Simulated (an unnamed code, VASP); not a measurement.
# SiS2 in two plane-wave programs

Aim: how closely do two programs agree when they are given the same cell, functional and k mesh? Of the first pair: The structure shown is the start of the unnamed-code relaxation below; VASP solves that cell, so the two are compared at the walk's first step.

Calculated with the unnamed code; plane waves, with VASP 6.6.1 beside it; PBEsol with D3(BJ).

### 1. Set-up

The cell holds 24 atoms: 16 S and 8 Si. Cell: a = 7.947 Å, b = 5.880 Å, c = 24.250 Å, α = 90.0°, β = 90.0°, γ = 90.0°. It derives from SiS2. As first built, before any earlier steps moved the atoms or strained the cell (in the runner's words): kind sheets cut from a layered crystal; sheets 2. Vacuum lies along c.

### 2. The unnamed code: relaxation, PBEsol with D3(BJ)

The unnamed code runs on its default PAW (the set named soft_2) files.

The two programs are compared at the cell with which this relaxation starts, whose forces are those of its first step.

The input, input.yaml:

```yaml
crystal:
  lattice:
    - [7.94685621, 0.0, 0.0]
    - [0.0, 5.879571175, 0.0]
    - [0.0, 0.0, 24.2503098854]
  atoms:
    - { symbol: S, position: [0.35356499, 0.388396521, 0.690725602] }
    - { symbol: S, position: [0.14643501, 0.888396521, 0.690725602] }
    - { symbol: S, position: [0.89677765, 0.424160435, 0.685359707] }
    - { symbol: S, position: [0.60322235, 0.924160435, 0.685359707] }
    - { symbol: Si, position: [0.13546906, 0.550192094, 0.658434134] }
    - { symbol: Si, position: [0.36453094, 0.050192094, 0.658434134] }
    - { symbol: Si, position: [0.63546906, 0.887012032, 0.598516608] }
    - { symbol: Si, position: [0.86453094, 0.387012032, 0.598516608] }
    - { symbol: S, position: [0.39677765, 0.013043691, 0.571591035] }
    - { symbol: S, position: [0.10322235, 0.513043691, 0.571591035] }
    - { symbol: S, position: [0.85356499, 0.048807605, 0.56622514] }
    - { symbol: S, position: [0.64643501, 0.548807605, 0.56622514] }
    - { symbol: S, position: [0.35356499, 0.65409549, 0.43377486] }
    - { symbol: S, position: [0.14643501, 0.15409549, 0.43377486] }
    - { symbol: S, position: [0.89677765, 0.689859403, 0.428408965] }
    - { symbol: S, position: [0.60322235, 0.189859403, 0.428408965] }
    - { symbol: Si, position: [0.13546906, 0.815891063, 0.401483392] }
    - { symbol: Si, position: [0.36453094, 0.315891063, 0.401483392] }
    - { symbol: Si, position: [0.63546906, 0.152711, 0.341565866] }
    - { symbol: Si, position: [0.86453094, 0.652711, 0.341565866] }
    - { symbol: S, position: [0.39677765, 0.27874266, 0.314640293] }
    - { symbol: S, position: [0.10322235, 0.77874266, 0.314640293] }
    - { symbol: S, position: [0.85356499, 0.314506573, 0.309274398] }
    - { symbol: S, position: [0.64643501, 0.814506573, 0.309274398] }
kpoints:
  mp_grid: { grid: [4, 4, 1] }
scf:
  occupations: { method: fermi_dirac, width: 0.02 }
  n_extra_bands: 18
hamiltonian:
  xc: pbesol
  pseudopotentials: { kind: paw }
  dispersion: d3bj
output:
  forces: true
  write_potential: true
  volumetric_format: []
relax:
  f_tol: 0.03
  max_steps: 45
  cell: { fix: [c, alpha, beta] }
```

Command:

```
$ dft run input.yaml --threads 8 --pin off --max-ram 20480MiB --backend cpu --events-out ev --progress --plain --runs-dir out
```

Numbers of over 12 decimals in the logs are rounded to 6 here.

What it wrote:

```text
scf.n_extra_bands = 18 over 64 filled bands (N_el = 128.0): the run solves 82 bands
Engine: dft, x86_64-unknown-linux-gnu
Pseudopotentials: kind: paw
Pseudopotential: S, paw, valence charge 6, recommended cutoff 420 eV (normal), S.paw
Pseudopotential: Si, paw, valence charge 4, recommended cutoff 420 eV (normal), Si.paw
Functional definition: PBEsol
  exchange = pbesol_x
  correlation = pbesol_c
Crystal: 24 atoms, lattice volume = 1133.074 Å³
Basis set: ecut = 420 eV, 22137 PW (Γ), exchange–correlation on 108×80×360 points (8 copies of the dense FFT grid, shifted against one another)
Bands: 82, of which v1, the nominal top of the filled ones, is band 64 counted from 1 (63 counted from 0)
Symmetry: 4 space group operations
Space group: P21/c (ITA 14), of the structure as read, at distance tolerance 1.0e-4 Å
k-points: 9 of 16
Non-local potential: S, projectors of the file, l = 0: 2, l = 1: 2, l = 2: 2
Non-local potential: Si, projectors of the file, l = 0: 2, l = 1: 2, l = 2: 2
PAW form: soft (Blöchl's): semilocal exchange-correlation on the pseudo side does not see the compensation charge
PAW frozen core: S, regenerated for the run's functional, and the local potential with it (the file was generated under x = pbe(κ = 0.804, μ = 0.219515), c = pbe(β = 0.066725))
PAW frozen core: Si, regenerated for the run's functional, and the local potential with it (the file was generated under x = pbe(κ = 0.804, μ = 0.219515), c = pbe(β = 0.066725))
PAW one-centre angular grid: S, 110 points (default); XC on 64 Gauss nodes
PAW one-centre angular grid: Si, 110 points (default); XC on 64 Gauss nodes
Initial density: superposition of atomic densities (neutral atoms: chi_scale 0, normalization atom), corrected by the library's trained network
Initial wavefunctions: pseudopotential atomic-orbital guess
Functional: x = pbesol(κ = 0.804, μ = 0.123457), c = pbesol(β = 0.046)
SCF iter   1: F=—  HF=-19150.143994 eV  |F-HF|=—  |Δ(HF+E_count)|=         —  Δρ=2.55e-3  dr2=1.14e-1  ethr=1.77e-3  ⟨swp⟩=9.9  Hψ=4263  notcnv=0  defer=3
preconditioner: auto → Resta (q_TF=auto, 1.897 Å⁻¹)  ε∞=2.7  [insulator: Δε(μ)=3.284 eV  Ē_g=9.698 eV  σ=0.020 eV  W_gap=1.00  n_scr=128 (ndim 8)  ℏωp=12.5 eV  f_vac=0.481  D(μ)=0.00/eV (n_scr^D=0)  ε∞_Penn≈2.7  vacuum switching on, ρ_ref=6.8e-3 e/Å³]
SCF iter   2: F=—  HF=-19150.117239 eV  |F-HF|=—  |Δ(HF+E_count)|=   2.68e-2  Δρ=9.60e-4  dr2=1.24e-2  ethr=8.90e-5  ⟨swp⟩=3.0  Hψ=1410  notcnv=0  defer=93
SCF iter   3: F=—  HF=-19150.119879 eV  |F-HF|=—  |Δ(HF+E_count)|=   2.64e-3  Δρ=3.71e-4  dr2=2.36e-3  ethr=9.66e-6  ⟨swp⟩=2.6  Hψ=1261  notcnv=0  defer=93
SCF iter   4: F=—  HF=-19150.120717 eV  |F-HF|=—  |Δ(HF+E_count)|=   8.38e-4  Δρ=1.36e-4  dr2=6.35e-4  ethr=1.84e-6  ⟨swp⟩=2.0  Hψ=981  notcnv=0  defer=93
SCF iter   5: F=—  HF=-19150.120769 eV  |F-HF|=—  |Δ(HF+E_count)|=   5.27e-5  Δρ=4.34e-5  dr2=2.13e-5  ethr=4.96e-7  ⟨swp⟩=2.1  Hψ=938  notcnv=0  defer=93
SCF iter   6: F=—  HF=-19150.121136 eV  |F-HF|=—  |Δ(HF+E_count)|=   3.66e-4  Δρ=1.30e-5  dr2=1.92e-6  ethr=1.67e-8  ⟨swp⟩=2.0  Hψ=1224  notcnv=0  defer=93
SCF iter   7: F=-19150.121139 eV  HF=-19150.121139 eV  |F-HF|=5.24e-8  |Δ(HF+E_count)|=   3.30e-6  Δρ=2.36e-6  dr2=8.00e-8  ethr=7.81e-11  ⟨swp⟩=8.0  Hψ=5838  notcnv=0
SCF 1 converged in 7 iterations: F = -19150.121139 eV  dr2 = 8.00e-8
  greatest PAW one-centre occupation: 0.864 electrons in one spin orbital (limit 2), on the S atom at site 15 (counted from 0), in its partial waves of l = 0
relax step   1: F+E_penalty+E_count = -19150.12113903 eV  Δ(F+E_penalty+E_count) = +0.000e0 eV  max|allowed force component| = 2.012e-1 eV/Å  Δτ_max = 0.0000 Å  P = -0.340 GPa  Ω = 1133.074 Å³  fix = [c, alpha, beta]  reactions: c -0.011 GPa; alpha -0.057 GPa/rad  (7 SCF iters, dr2 threshold 1.00e-7 eV, accepted)
Crystal: 24 atoms, lattice volume = 1080.229 Å³
Basis set: ecut = 420 eV, 21095 PW (Γ), exchange–correlation on 108×80×360 points (8 copies of the dense FFT grid, shifted against one another)
Initial density: handed on by an earlier stage of this run
Initial wavefunctions: those handed on with the density
iter 1 solved again at ethr=6.79e-4 eV; its pass at ethr=3.10e-3 eV (dr2=8.69e-1 eV) is discarded
SCF iter   1: F=—  HF=-19150.542319 eV  |F-HF|=—  |Δ(HF+E_count)|=         —  Δρ=1.04e-2  dr2=8.77e-1  ethr=6.79e-4  ⟨swp⟩=3.8  Hψ=4179  notcnv=0  defer=2
preconditioner: auto → Resta (q_TF=auto, 1.912 Å⁻¹)  ε∞=2.7  [insulator: Δε(μ)=3.138 eV  Ē_g=9.764 eV  σ=0.020 eV  W_gap=1.00  n_scr=124 (ndim 8)  ℏωp=12.8 eV  f_vac=0.491  D(μ)=0.00/eV (n_scr^D=0)  ε∞_Penn≈2.7  vacuum switching on, ρ_ref=6.9e-3 e/Å³]
SCF iter   2: F=—  HF=-19150.408492 eV  |F-HF|=—  |Δ(HF+E_count)|=   1.34e-1  Δρ=4.85e-3  dr2=1.90e-1  ethr=6.79e-4  ⟨swp⟩=4.1  Hψ=1263  notcnv=0  defer=13
[...]
basis re-selected at this cell: Δ(F+E_penalty+E_count) = +1.807e-3 eV, ΔP = -0.003 GPa vs the last step (what re-selecting the basis moved, of the pressure what is left beyond the Pulay correction that the steps carried, after the strain that the cell walked since its last selection, with what the two solves' SCF thresholds leave and, on support functions, any second-order correction that the steps lacked; it is no measure of the basis error at this ecutwfc). The dense FFT grid was sized anew with the basis: this SCF ran on 50×40×180 points, the steps before it on 54×40×180, so part of this shift can come from that change (see relax.cell in the input reference). [rest of the remark cut]
SCF converged after 6 iterations
Free energy (F): -19150.469283 eV
Harris-Foulkes:  -19150.469283 eV  (|F-HF|=4.00e-11)
Internal energy: -19150.469283 eV  (E = F + TS)
E sigma→0 (E₀):  -19150.469283 eV
Fermi energy:    0.172825 eV
--- Per-component energies (eV) ---
  E_band       = -845.768539
  E_kinetic    = 2054.174993
  E_local      = -42375.112936  (includes V_loc(G=0)·N_el)
  E_nonlocal   = 660.566684
  E_hartree    = 20346.970588
  E_xc         = -1980.629612
  E_vxc        = -1778.989156  (∫ρ·V_xc dr)
  E_paw        = -13338.737813  (= ΣΔE_a)
  E_vpaw       = -100.349496  (= ΣTr[D̂ρ^β])
  E_aug_tail   = 0.000069  (compensation charges beyond the density's cutoff)
  E_ewald      = 15485.603531
  E_disp       = -4.548462  (pairwise vdW)
  E_core_change = 1.243674  (= ΣΔE_core)
  E_smearing   = -0.000000  (= −TS)
  E_closure    = 0.000000  (closes the sum)
  Σ components = -19150.469283   (vs F -19150.469283, Δ=0.00e0)
--- Forces (eV/Å), atoms counted from 1 ---
  atom   1  S     -0.01876248     0.01051357    -0.00202970
  atom   2  S      0.01876248     0.01051357    -0.00202970
  atom   3  S     -0.00818052    -0.00898624    -0.00871929
  atom   4  S      0.00818052    -0.00898624    -0.00871929
  atom   5  Si     0.01852100    -0.00775639    -0.01613585
  atom   6  Si    -0.01852100    -0.00775639    -0.01613585
  atom   7  Si     0.00075748     0.00359102    -0.00266314
  atom   8  Si    -0.00075748     0.00359102    -0.00266314
  atom   9  S     -0.00424288     0.01202295     0.01496733
  atom  10  S      0.00424288     0.01202295     0.01496733
  atom  11  S     -0.02411574    -0.00814571     0.01484907
  atom  12  S      0.02411574    -0.00814571     0.01484907
  atom  13  S     -0.02411574     0.00814571    -0.01484907
  atom  14  S      0.02411574     0.00814571    -0.01484907
  atom  15  S     -0.00424288    -0.01202295    -0.01496733
  atom  16  S      0.00424288    -0.01202295    -0.01496733
  atom  17  Si     0.00075748    -0.00359102     0.00266314
  atom  18  Si    -0.00075748    -0.00359102     0.00266314
  atom  19  Si     0.01852100     0.00775639     0.01613585
  atom  20  Si    -0.01852100     0.00775639     0.01613585
  atom  21  S     -0.00818052     0.00898624     0.00871929
  atom  22  S      0.00818052     0.00898624     0.00871929
  atom  23  S     -0.01876248    -0.01051357     0.00202970
  atom  24  S      0.01876248    -0.01051357     0.00202970
  max |Σ_I F_I| component: 7.81e-18 eV/Å
--- Stress (GPa, compression-positive) ---
       -0.013110       0.000000       0.000000
        0.000000       0.021526      -0.002504
        0.000000      -0.002504      -0.047894
  P = ⅓ Tr σ = -0.0132 GPa (-0.132 kbar)
--- Band table (eV; the first three rows and the last of 9) ---
  k-point 0: bands = [... 60 lower, -1.5479, -1.5028, -1.3792, -1.3666, 1.6408, 2.1074, 2.2338, 2.2679, ... 14 higher]
  k-point 1: bands = [... 60 lower, -1.6980, -1.6474, -1.5653, -1.5456, 1.8285, 2.0927, 2.2788, 2.3194, ... 14 higher]
  k-point 2: bands = [... 60 lower, -1.5021, -1.5021, -1.4650, -1.4650, 1.7332, 1.7332, 1.8054, 1.8054, ... 14 higher]
  k-point 8: bands = [... 60 lower, -1.3586, -1.3586, -1.3501, -1.3501, 2.4047, 2.4047, 2.6663, 2.6663, ... 14 higher]
--- Relaxed structure (8 steps of the walk, 8 accepted, 1 SCFs on fresh bases) ---
  F+E_penalty+E_count = -19150.46928296 eV   max|allowed force component| = 2.412e-2 eV/Å   (the final SCF, on the basis selected at the relaxed cell)
  cell:  # Å, volume = 1048.0693 Å³
    - [7.472862, 0.0, 0.0]
    - [0.0, 5.783433, 0]
    - [0.0, 0, 24.2503098854]
  atoms:
    - { symbol: S, position: [0.368298, 0.391672, 0.685775] }
    - { symbol: S, position: [0.131702, 0.891672, 0.685775] }
    - { symbol: S, position: [0.883909, 0.406015, 0.676299] }
    - { symbol: S, position: [0.616091, 0.906015, 0.676299] }
    - { symbol: Si, position: [0.135328, 0.550556, 0.652215] }
    - { symbol: Si, position: [0.364672, 0.050556, 0.652215] }
    - { symbol: Si, position: [0.635608, 0.867796, 0.588885] }
    - { symbol: Si, position: [0.864392, 0.367796, 0.588885] }
    - { symbol: S, position: [0.384271, 0.012378, 0.564705] }
    - { symbol: S, position: [0.115729, 0.512378, 0.564705] }
    - { symbol: S, position: [0.869245, 0.025860, 0.555719] }
    - { symbol: S, position: [0.630755, 0.525860, 0.555719] }
    - { symbol: S, position: [0.369245, 0.677043, 0.444281] }
    - { symbol: S, position: [0.130755, 0.177043, 0.444281] }
    - { symbol: S, position: [0.884271, 0.690525, 0.435295] }
    - { symbol: S, position: [0.615729, 0.190525, 0.435295] }
    - { symbol: Si, position: [0.135608, 0.835107, 0.411115] }
    - { symbol: Si, position: [0.364392, 0.335107, 0.411115] }
    - { symbol: Si, position: [0.635328, 0.152347, 0.347785] }
    - { symbol: Si, position: [0.864672, 0.652347, 0.347785] }
    - { symbol: S, position: [0.383909, 0.296888, 0.323701] }
    - { symbol: S, position: [0.116091, 0.796888, 0.323701] }
    - { symbol: S, position: [0.868298, 0.311231, 0.314225] }
    - { symbol: S, position: [0.631702, 0.811231, 0.314225] }
```

The job ended after 51 s (8 threads of AMD EPYC 7B13 (Zen 3), shared host; peak memory 4.5 GiB).

Reading the cycles: dr2 is the Hartree energy of the density residual (eV), the measure of convergence; HF is the Harris–Foulkes estimate of the energy, which meets the free energy F at convergence.

[end of part 1 of 3]

[Lines on the potential files, build, host, timing and source positions are cut from VASP's logs without a mark.]

[Logs are printed without paths, hosts, clocks, repeated set-up lines and the standing remarks that a program may print on its own settings, such as how far it seeks lower states.]

[Hosts, paths, dates, database ids (printed as entryN), source tags and the programs' standing remarks are cut or masked in the printed files.]

[VASP runs that did not converge can be left out without a line of their own.]
